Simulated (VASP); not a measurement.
## CrTe: how cutoff and mesh change the relaxed cell

How far does the relaxed cell of CrTe depend on cutoff and k mesh? The starting structure is a measured crystal structure from the Crystallography Open Database. The first relaxation on each setting starts from this cell expanded by 3 % in volume.

Calculated with VASP 6.6.1; Kohn-Sham DFT with plane waves and PAW; PBEsol.

**1. The structure**

The structure is hexagonal, space group P6_3/mmc (No. 194). Conventional cell: a = 3.981 Å, b = 3.981 Å, c = 6.211 Å, α = 90.00°, β = 90.00°, γ = 120.00°. Nearest to Te lie 6 Cr at 2.77 Å. Nearest to Cr lie 6 Te at 2.77 Å and 2 Cr at 3.11 Å. Farther neighbours and most contacts between anions are not listed.

**2. Reference relaxation**

This run starts from the cell of an earlier relaxation, which isn't shown; the restart sets up the plane waves anew.

Input file INCAR:

```
SYSTEM = CrTe
PREC = Accurate
ENCUT = 450
EDIFF = 1E-06
NELM = 100
ISMEAR = 0
SIGMA = 0.05
LREAL = .FALSE.
ALGO = Normal
GGA = PS
NBANDS = 30
ISPIN = 2
MAGMOM = 0 0 3 3
LASPH = .TRUE.
LMAXMIX = 4
LORBIT = 11
LWAVE = .FALSE.
LCHARG = .FALSE.
KPAR = 8
IBRION = 2
NSW = 50
ISIF = 3
EDIFFG = -0.006
```

Input file POSCAR:

```
CrTe
1.0
    4.0307880647      0.0000000000      0.0000000000
   -2.0153940323      3.4907648612      0.0000000000
    0.0000000000      0.0000000000      5.9226956174
Te Cr
2 2
Direct
    0.6666666667      0.3333333333      0.7500000000
    0.3333333333      0.6666666667      0.2500000000
    0.0000000000      0.0000000000      0.5000000000
    0.0000000000      0.0000000000      0.0000000000
```

Input file KPOINTS:

```
Automatic mesh
0
Gamma
10 10 6
0 0 0
```

Potentials, in the order of the species: Te and Cr_pv (PBE family, release 64).

Launch:

```
mpirun -np 8 vasp_std
```

Output:

```text
[banner, memory and clock lines left out]
running    8 mpi-ranks, on    1 nodes
 distrk:  each k-point on    1 cores,    8 groups
 distr:  one band on    1 cores,    1 groups

 POSCAR found type information on POSCAR TeCr
 POSCAR found :  2 types and       4 ions
|                                                                             |
|           W    W    AA    RRRRR   N    N  II  N    N   GGGG   !!!           |
|           W    W   A  A   R    R  NN   N  II  NN   N  G    G  !!!           |
|           W    W  A    A  R    R  N N  N  II  N N  N  G       !!!           |
|           W WW W  AAAAAA  RRRRR   N  N N  II  N  N N  G  GGG   !            |
|           WW  WW  A    A  R   R   N   NN  II  N   NN  G    G                |
|           W    W  A    A  R    R  N    N  II  N    N   GGGG   !!!           |
|                                                                             |
|     For optimal performance we recommend to set                             |
|       NCORE = 2 up to number-of-cores-per-socket                            |
|     NCORE specifies how many cores store one orbital (NPAR=cpu/NCORE).      |
|     This setting can greatly improve the performance of VASP for DFT.       |
|     The default, NCORE=1 might be grossly inefficient on modern             |
|     multi-core architectures or massively parallel machines. Do your        |
|     Unfortunately you need to use the default for GW and RPA                |
|     calculations (for HF NCORE is supported but not extensively tested      |
|     yet).                                                                   |
|                                                                             |

|                                                                             |
|               ----> ADVICE to this user running VASP <----                  |
|                                                                             |
|     You enforced a specific xc type in the INCAR file but a different       |
|     [... a line on the potential file left out ...]
|     I HOPE YOU KNOW WHAT YOU ARE DOING!                                     |
|                                                                             |

 LDA part: xc-table for (Slater+PW92), standard interpolation
 POSCAR, INCAR and KPOINTS ok, starting setup
 FFT: planning ... GRIDC
 FFT: planning ... GRID_SOFT
 FFT: planning ... GRID
 WAVECAR not read
 entering main loop
       N       E                     dE             d eps       ncg     rms          rms(c)
DAV:   1     0.299001336281E+03    0.29900E+03   -0.16949E+04  7272   0.105E+03
DAV:   2    -0.120383677204E+02   -0.31104E+03   -0.29692E+03  6960   0.316E+02
DAV:   3    -0.279823138108E+02   -0.15944E+02   -0.15574E+02  8074   0.778E+01
DAV:   4    -0.283386133873E+02   -0.35630E+00   -0.35551E+00  7960   0.108E+01
DAV:   5    -0.283527058889E+02   -0.14093E-01   -0.14089E-01  9576   0.205E+00    0.138E+01
DAV:   6    -0.280617106689E+02    0.29100E+00   -0.11922E+01  7346   0.309E+01    0.125E+01
DAV:   7    -0.272919409665E+02    0.76977E+00   -0.30431E+00  7334   0.177E+01    0.486E+00
DAV:   8    -0.273134043449E+02   -0.21463E-01   -0.16994E-01  7864   0.178E+00    0.331E+00
DAV:   9    -0.273134817277E+02   -0.77383E-04   -0.23770E-02  8640   0.894E-01    0.119E+00
DAV:  10    -0.273156409598E+02   -0.21592E-02   -0.49831E-03  8708   0.491E-01    0.600E-01
DAV:  11    -0.273155848730E+02    0.56087E-04   -0.16307E-03  7966   0.198E-01    0.171E-01
DAV:  12    -0.273156750535E+02   -0.90180E-04   -0.26217E-04  7770   0.932E-02    0.715E-02
DAV:  13    -0.273156737827E+02    0.12708E-05   -0.19866E-05  8772   0.322E-02    0.168E-02
DAV:  14    -0.273156725931E+02    0.11897E-05   -0.28838E-06  6714   0.861E-03    0.768E-03
DAV:  15    -0.273156712518E+02    0.13413E-05   -0.71876E-07  4808   0.666E-03    0.251E-03
DAV:  16    -0.273156708822E+02    0.36961E-06   -0.74833E-08  4446   0.178E-03
   1 F= -.27315671E+02 E0= -.27313184E+02  d E =-.273157E+02  mag=     6.7467
[... from here on, the cycles between the ionic steps are left out ...]
   2 F= -.27315714E+02 E0= -.27313222E+02  d E =-.435434E-04  mag=     6.7370
   3 F= -.27315712E+02 E0= -.27313216E+02  d E =-.406963E-04  mag=     6.7325
   4 F= -.27315715E+02 E0= -.27313222E+02  d E =-.438888E-04  mag=     6.7353
   5 F= -.27315714E+02 E0= -.27313222E+02  d E =-.433378E-04  mag=     6.7366
   6 F= -.27315714E+02 E0= -.27313220E+02  d E =-.434897E-04  mag=     6.7368
   7 F= -.27315682E+02 E0= -.27313190E+02  d E =0.320320E-04  mag=     6.7273
   8 F= -.27315705E+02 E0= -.27313213E+02  d E =0.897553E-05  mag=     6.7315
   9 F= -.27315710E+02 E0= -.27313217E+02  d E =0.428289E-05  mag=     6.7333
  10 F= -.27315713E+02 E0= -.27313221E+02  d E =0.110268E-05  mag=     6.7351
  11 F= -.27315714E+02 E0= -.27313222E+02  d E =0.499380E-06  mag=     6.7359
 curvature:  -0.11 expect dE=-0.297E-05 dE for cont linesearch -0.125E-05
 ZBRENT: bisectioning
 opt :   0.0459  next Energy=   -27.315715 (dE=-0.479E-06)
 bond charge predicted
       N       E                     dE             d eps       ncg     rms          rms(c)
DAV:   1    -0.273157173306E+02   -0.36241E-05   -0.37486E-05  6960   0.583E-02    0.167E-02
DAV:   2    -0.273157150802E+02    0.22503E-05   -0.20108E-05  7332   0.431E-02    0.158E-02
DAV:   3    -0.273157139033E+02    0.11769E-05   -0.29241E-06  6192   0.171E-02    0.303E-03
DAV:   4    -0.273157140739E+02   -0.17055E-06   -0.28336E-07  3444   0.261E-03
  12 F= -.27315714E+02 E0= -.27313222E+02  d E =0.298077E-06  mag=     6.7363
 curvature:  -0.09 expect dE=-0.129E-05 dE for cont linesearch -0.217E-06
 trial: gam= 0.00000 g(F)=  0.464E-48 g(S)=  0.146E-04 ort =-0.134E-04 (trialstep = 0.779E+00)
 search vector abs. value=  0.146E-04
 reached required accuracy - stopping structural energy minimisation
```

Run time: 78 s. Hardware: 8 MPI ranks of Intel Xeon 6975P-C (Granite Rapids), shared host; peak memory 2.8 GiB.

Lines that name or quote the potential files are left out of all logs, and their timing lines are given in words.

Parts of OUTCAR (step 2):

```text
ion  position               nearest neighbor table
   1  0.667  0.333  0.750-   3 2.76   4 2.76   3 2.76   4 2.76   3 2.76   4 2.76
   2  0.333  0.667  0.250-   3 2.76   4 2.76   3 2.76   4 2.76   3 2.76   4 2.76
   3  0.000  0.000  0.500-   1 2.76   2 2.76   2 2.76   1 2.76   1 2.76   2 2.76   4 2.96   4 2.96

  LATTYP: Found a hexagonal cell.
 ALAT       =     4.0307880647
 C/A-ratio  =     1.4693641845

 Subroutine GETGRP returns: Found 24 space group operations
 (whereof 12 operations were pure point group operations)

The static configuration has the point symmetry D_3d.
 The point group associated with its full space group is D_6h.

 Found     56 irreducible k-points:

   k-points           NKPTS =     56   k-points in BZ     NKDIM =     56   number of bands    NBANDS=     30

   dimension x,y,z NGX =    28 NGY =   28 NGZ =   42
   dimension x,y,z NGXF=    56 NGYF=   56 NGZF=   84

   ENCUT  =  450.0 eV  33.07 Ry    5.75 a.u.   6.97  6.97 10.24*2*pi/ulx,y,z

   NELECT =      36.0000    total number of electrons

 k-points in reciprocal lattice and weights: Automatic mesh
   0.00000000  0.00000000  0.00000000       0.002
   0.10000000  0.00000000  0.00000000       0.010
   0.20000000  0.00000000  0.00000000       0.010
   0.30000000 -0.00000000  0.00000000       0.010
   0.40000000  0.00000000  0.00000000       0.010
   0.50000000  0.00000000  0.00000000       0.005
   0.10000000  0.10000000  0.00000000       0.010
   0.20000000  0.10000000  0.00000000       0.020
   0.30000000  0.10000000  0.00000000       0.020
[...]
0.40000000  0.20000000  0.50000000       0.010
   0.30000000  0.30000000  0.50000000       0.010

 average (electrostatic) potential at core
       1 -85.9867       2 -85.9867       3 -67.0931       4 -67.0931

 E-fermi :   8.9706

 spin component 1
 k-point     1 :       0.0000    0.0000    0.0000
  band No.  band energies     occupation
    ...
     17       7.7343      1.00000
     18       7.7343      1.00000
     19       7.9474      1.00000
     20       7.9474      1.00000
     21       8.9487      0.73200
     22       9.2641      0.00000
     23      11.0144      0.00000
     24      11.0144      0.00000
     25      11.0292      0.00000
     26      12.3233      0.00000
    ...

 k-point     2 :       0.1000    0.0000    0.0000
  band No.  band energies     occupation
    ...
     16       7.0409      1.00000
     17       7.5332      1.00000
     18       7.8255      1.00000
     19       7.8695      1.00000
     20       7.9452      1.00000
     21       9.2235      0.00000
     22       9.2989      0.00000
     23      10.1983      0.00000
     24      10.9037      0.00000
     25      11.9166      0.00000
    ...

 k-point     3 :       0.2000    0.0000    0.0000
  band No.  band energies     occupation
    ...
     16       7.1668      1.00000
     17       7.4113      1.00000
     18       7.7859      1.00000
     19       7.8264      1.00000
     20       7.9398      1.00000
     21       9.0774      0.00125
     22       9.4975      0.00000
     23       9.8378      0.00000
     24      10.8526      0.00000
     25      12.2325      0.00000
    ...

 k-point     4 :       0.3000   -0.0000    0.0000
  band No.  band energies     occupation
    ...
     17       7.3880      1.00000
     18       7.6289      1.00000
     19       7.7232      1.00000
     20       7.9341      1.00000
     21       8.7125      1.00000
     22       8.9739      0.46295
     23      10.0690      0.00000
     24      11.0004      0.00000
     25      12.1758      0.00000
     26      13.1859      0.00000
    ...

 k-point     5 :       0.4000    0.0000    0.0000
  band No.  band energies     occupation
    ...
     18       7.4854      1.00000
     19       7.6764      1.00000
     20       7.9314      1.00000
     21       8.1681      1.00000
     22       8.7376      1.00000
     23      10.0290      0.00000
     24      11.1791      0.00000
     25      12.1399      0.00000
     26      12.8069      0.00000
     27      13.2416      0.00000
    ...

 k-point     6 :       0.5000    0.0000    0.0000
  band No.  band energies     occupation
    ...
     18       7.5457      1.00000
     19       7.6484      1.00000
     20       7.8956      1.00000
     21       7.9315      1.00000
     22       8.6925      1.00000
     23       9.9961      0.00000
     24      11.2520      0.00000
     25      12.1573      0.00000
     26      12.5553      0.00000
     27      13.1494      0.00000
    ...

  Total        0.0237858      0.0237858     -0.0087695      0.0000000      0.0000000      0.0000000
  in kB        0.4580014      0.4580014     -0.1688585      0.0000000      0.0000000      0.0000000
  external PRESSURE =       0.2490481 kB  Pullay stress =       0.0000000 kB

  energy-cutoff  :      450.00
  volume of cell :       83.21
      direct lattice vectors                 reciprocal lattice vectors
     4.029415331 -0.000000000  0.000000000     0.248174963  0.143283882  0.000000000
    -2.014707665  3.489576039 -0.000000000     0.000000000  0.286567763  0.000000000
    -0.000000000  0.000000000  5.917610774     0.000000000  0.000000000  0.168987120

 POSITION                                       TOTAL-FORCE (eV/Angst)
 -----------------------------------------------------------------------------------
      2.01471      1.16319      4.43821        -0.000000      0.000000      0.000000
     -0.00000      2.32638      1.47940         0.000000      0.000000      0.000000
     -0.00000      0.00000      2.95881        -0.000000     -0.000000      0.000000
     -0.00000      0.00000      5.91761         0.000000     -0.000000      0.000000
 -----------------------------------------------------------------------------------
    total drift:                               -0.000000      0.000000      0.000000

  FREE ENERGIE OF THE ION-ELECTRON SYSTEM (eV)
  ---------------------------------------------------
  free  energy   TOTEN  =       -27.3157140739 eV

  energy  without entropy=      -27.3107294759  energy(sigma->0) =      -27.31322177

 reached required accuracy - stopping structural energy minimisation

 total charge
# of ion       s       p       d       tot
------------------------------------------
    1        1.350   2.036   0.069   3.455
    2        1.350   2.036   0.069   3.455
    3        0.244   6.203   4.223  10.670
    4        0.244   6.203   4.223  10.670
--------------------------------------------------
tot          3.189  16.477   8.584  28.250

 magnetization (x)
# of ion       s       p       d       tot
------------------------------------------
    1        0.003  -0.126   0.023  -0.099
    2        0.003  -0.126   0.023  -0.099
    3        0.038   0.035   3.119   3.191
    4        0.038   0.035   3.119   3.191
--------------------------------------------------
tot          0.082  -0.183   6.285   6.183

[... 6 further parts left out ...]
```

CONTCAR:

```
CrTe
   1.00000000000000
     4.0294153308260237   -0.0000000000000197    0.0000000000000000
    -2.0147076653630456    3.4895760387926145   -0.0000000000000000
    -0.0000000000000000    0.0000000000000000    5.9176107742173905
  Te              Cr
     2     2
Direct
     0.6666666667000030    0.3333333332999970    0.7500000000000000
     0.3333333332999970    0.6666666667000030    0.2500000000000000
     0.0000000000000000    0.0000000000000000    0.5000000000000000
     0.0000000000000000    0.0000000000000000    1.0000000000000000
```

Logs of long relaxations may skip ionic steps without a mark.

The PAW data sets were made with PBE, which is usual practice but a small mismatch for other functionals. The run keeps the 24 symmetry operations of its start, so it cannot find a distortion of lower symmetry.

The reference relaxation ends at 20.802 Å³ an atom.

**3. Relaxation with a cutoff of 270 eV**

Against step 2 the input has ENCUT = 270. This run starts from the cell of an earlier relaxation, which isn't shown; the restart sets up the plane waves anew.

Edit INCAR of step 2 so:

```diff
@@ -2,3 +2,3 @@
 PREC = Accurate
-ENCUT = 450
+ENCUT = 270
 EDIFF = 1E-06
```

Input file POSCAR:

```
CrTe
1.0
    3.9934155632      0.0000000000      0.0000000000
   -1.9967077816      3.4583993255      0.0000000000
    0.0000000000      0.0000000000      5.9415620108
Te Cr
2 2
Direct
    0.6666666667      0.3333333333      0.7500000000
    0.3333333333      0.6666666667      0.2500000000
    0.0000000000      0.0000000000      0.5000000000
    0.0000000000      0.0000000000      0.0000000000
```

KPOINTS is that of step 2.

Launch:

```
mpirun -np 8 vasp_std
```

Output:

```text
[banner, memory and clock lines left out]
running    8 mpi-ranks, on    1 nodes
[...]
[... a notice as in an earlier step ...]

 [... a notice as in an earlier step ...]

 LDA part: xc-table for (Slater+PW92), standard interpolation
 POSCAR, INCAR and KPOINTS ok, starting setup
[...]
entering main loop
       N       E                     dE             d eps       ncg     rms          rms(c)
DAV:   1     0.215963506580E+03    0.21596E+03   -0.13271E+04  7728   0.719E+02
DAV:   2    -0.175425175473E+02   -0.23351E+03   -0.22271E+03  7172   0.256E+02
DAV:   3    -0.281322542805E+02   -0.10590E+02   -0.10420E+02  7966   0.597E+01
DAV:   4    -0.283359872220E+02   -0.20373E+00   -0.20346E+00  8268   0.757E+00
[...]
DAV:  14    -0.272858401385E+02    0.22873E-05   -0.36146E-06  6876   0.992E-03    0.737E-03
DAV:  15    -0.272858386745E+02    0.14641E-05   -0.67479E-07  4720   0.624E-03    0.209E-03
DAV:  16    -0.272858381977E+02    0.47675E-06   -0.81618E-08  4458   0.186E-03
   1 F= -.27285838E+02 E0= -.27283941E+02  d E =-.272858E+02  mag=     6.6854
[... from here on, the cycles between the ionic steps are left out ...]
   2 F= -.27289640E+02 E0= -.27287411E+02  d E =-.380214E-02  mag=     6.3882
   3 F= -.27290571E+02 E0= -.27288371E+02  d E =-.473288E-02  mag=     6.6180
   4 F= -.27290581E+02 E0= -.27288424E+02  d E =-.474280E-02  mag=     6.6276
   5 F= -.27290583E+02 E0= -.27288410E+02  d E =-.474437E-02  mag=     6.6246
   6 F= -.27291114E+02 E0= -.27288796E+02  d E =-.530980E-03  mag=     6.6269
   7 F= -.27291315E+02 E0= -.27288832E+02  d E =-.731964E-03  mag=     6.6263
[...]
reached required accuracy - stopping structural energy minimisation
```

The job ended after 48 s (8 MPI ranks; peak memory 1.9 GiB; 6 min of CPU time).

Parts of OUTCAR (step 3):

```text
  Total       -0.0070077     -0.0070077     -0.0190039      0.0000000      0.0000000      0.0000000
  in kB       -0.1385752     -0.1385752     -0.3757968      0.0000000      0.0000000      0.0000000
  external PRESSURE =      -0.2176491 kB  Pullay stress =       0.0000000 kB

 POSITION                                       TOTAL-FORCE (eV/Angst)
 -----------------------------------------------------------------------------------
      1.99513      1.15189      4.40684        -0.000000     -0.000000      0.000000
     -0.00000      2.30378      1.46895        -0.000000     -0.000000      0.000000
      3.99027      0.00000      2.93789         0.000000     -0.000000      0.000000
      0.00000      0.00000     -0.00000         0.000000      0.000000      0.000000
 -----------------------------------------------------------------------------------
    total drift:                               -0.000000      0.000000      0.000000

  FREE ENERGIE OF THE ION-ELECTRON SYSTEM (eV)
  ---------------------------------------------------
  free  energy   TOTEN  =       -27.2913145339 eV

  energy  without entropy=      -27.2863497262  energy(sigma->0) =      -27.28883213

 magnetization (x)
# of ion       s       p       d       tot
------------------------------------------
    1        0.002  -0.117   0.025  -0.090
    2        0.002  -0.117   0.025  -0.090
    3        0.037   0.037   3.061   3.135
    4        0.037   0.037   3.061   3.135
--------------------------------------------------
tot          0.078  -0.162   6.173   6.089

[... 2 parts as in an earlier step ...]

[... 2 further parts left out ...]
[key lines of the parts left out:]
E-fermi :   9.3681
```

With a cutoff of 270 eV the cell ends at 20.255 Å³ an atom, -2.63 % from the reference, and since the restart alone still moved it by -1.3 % it may not have settled.

(Continued in part 2 of 2.)

[Lines on the potential files, build, host, timing and source positions are cut from VASP's logs without a mark.]

[Logs are printed without paths, hosts, clocks, repeated set-up lines and the standing remarks that a program may print on its own settings, such as how far it seeks lower states.]

[Hosts, paths, dates, database ids (printed as entryN), source tags and the programs' standing remarks are cut or masked in the printed files.]
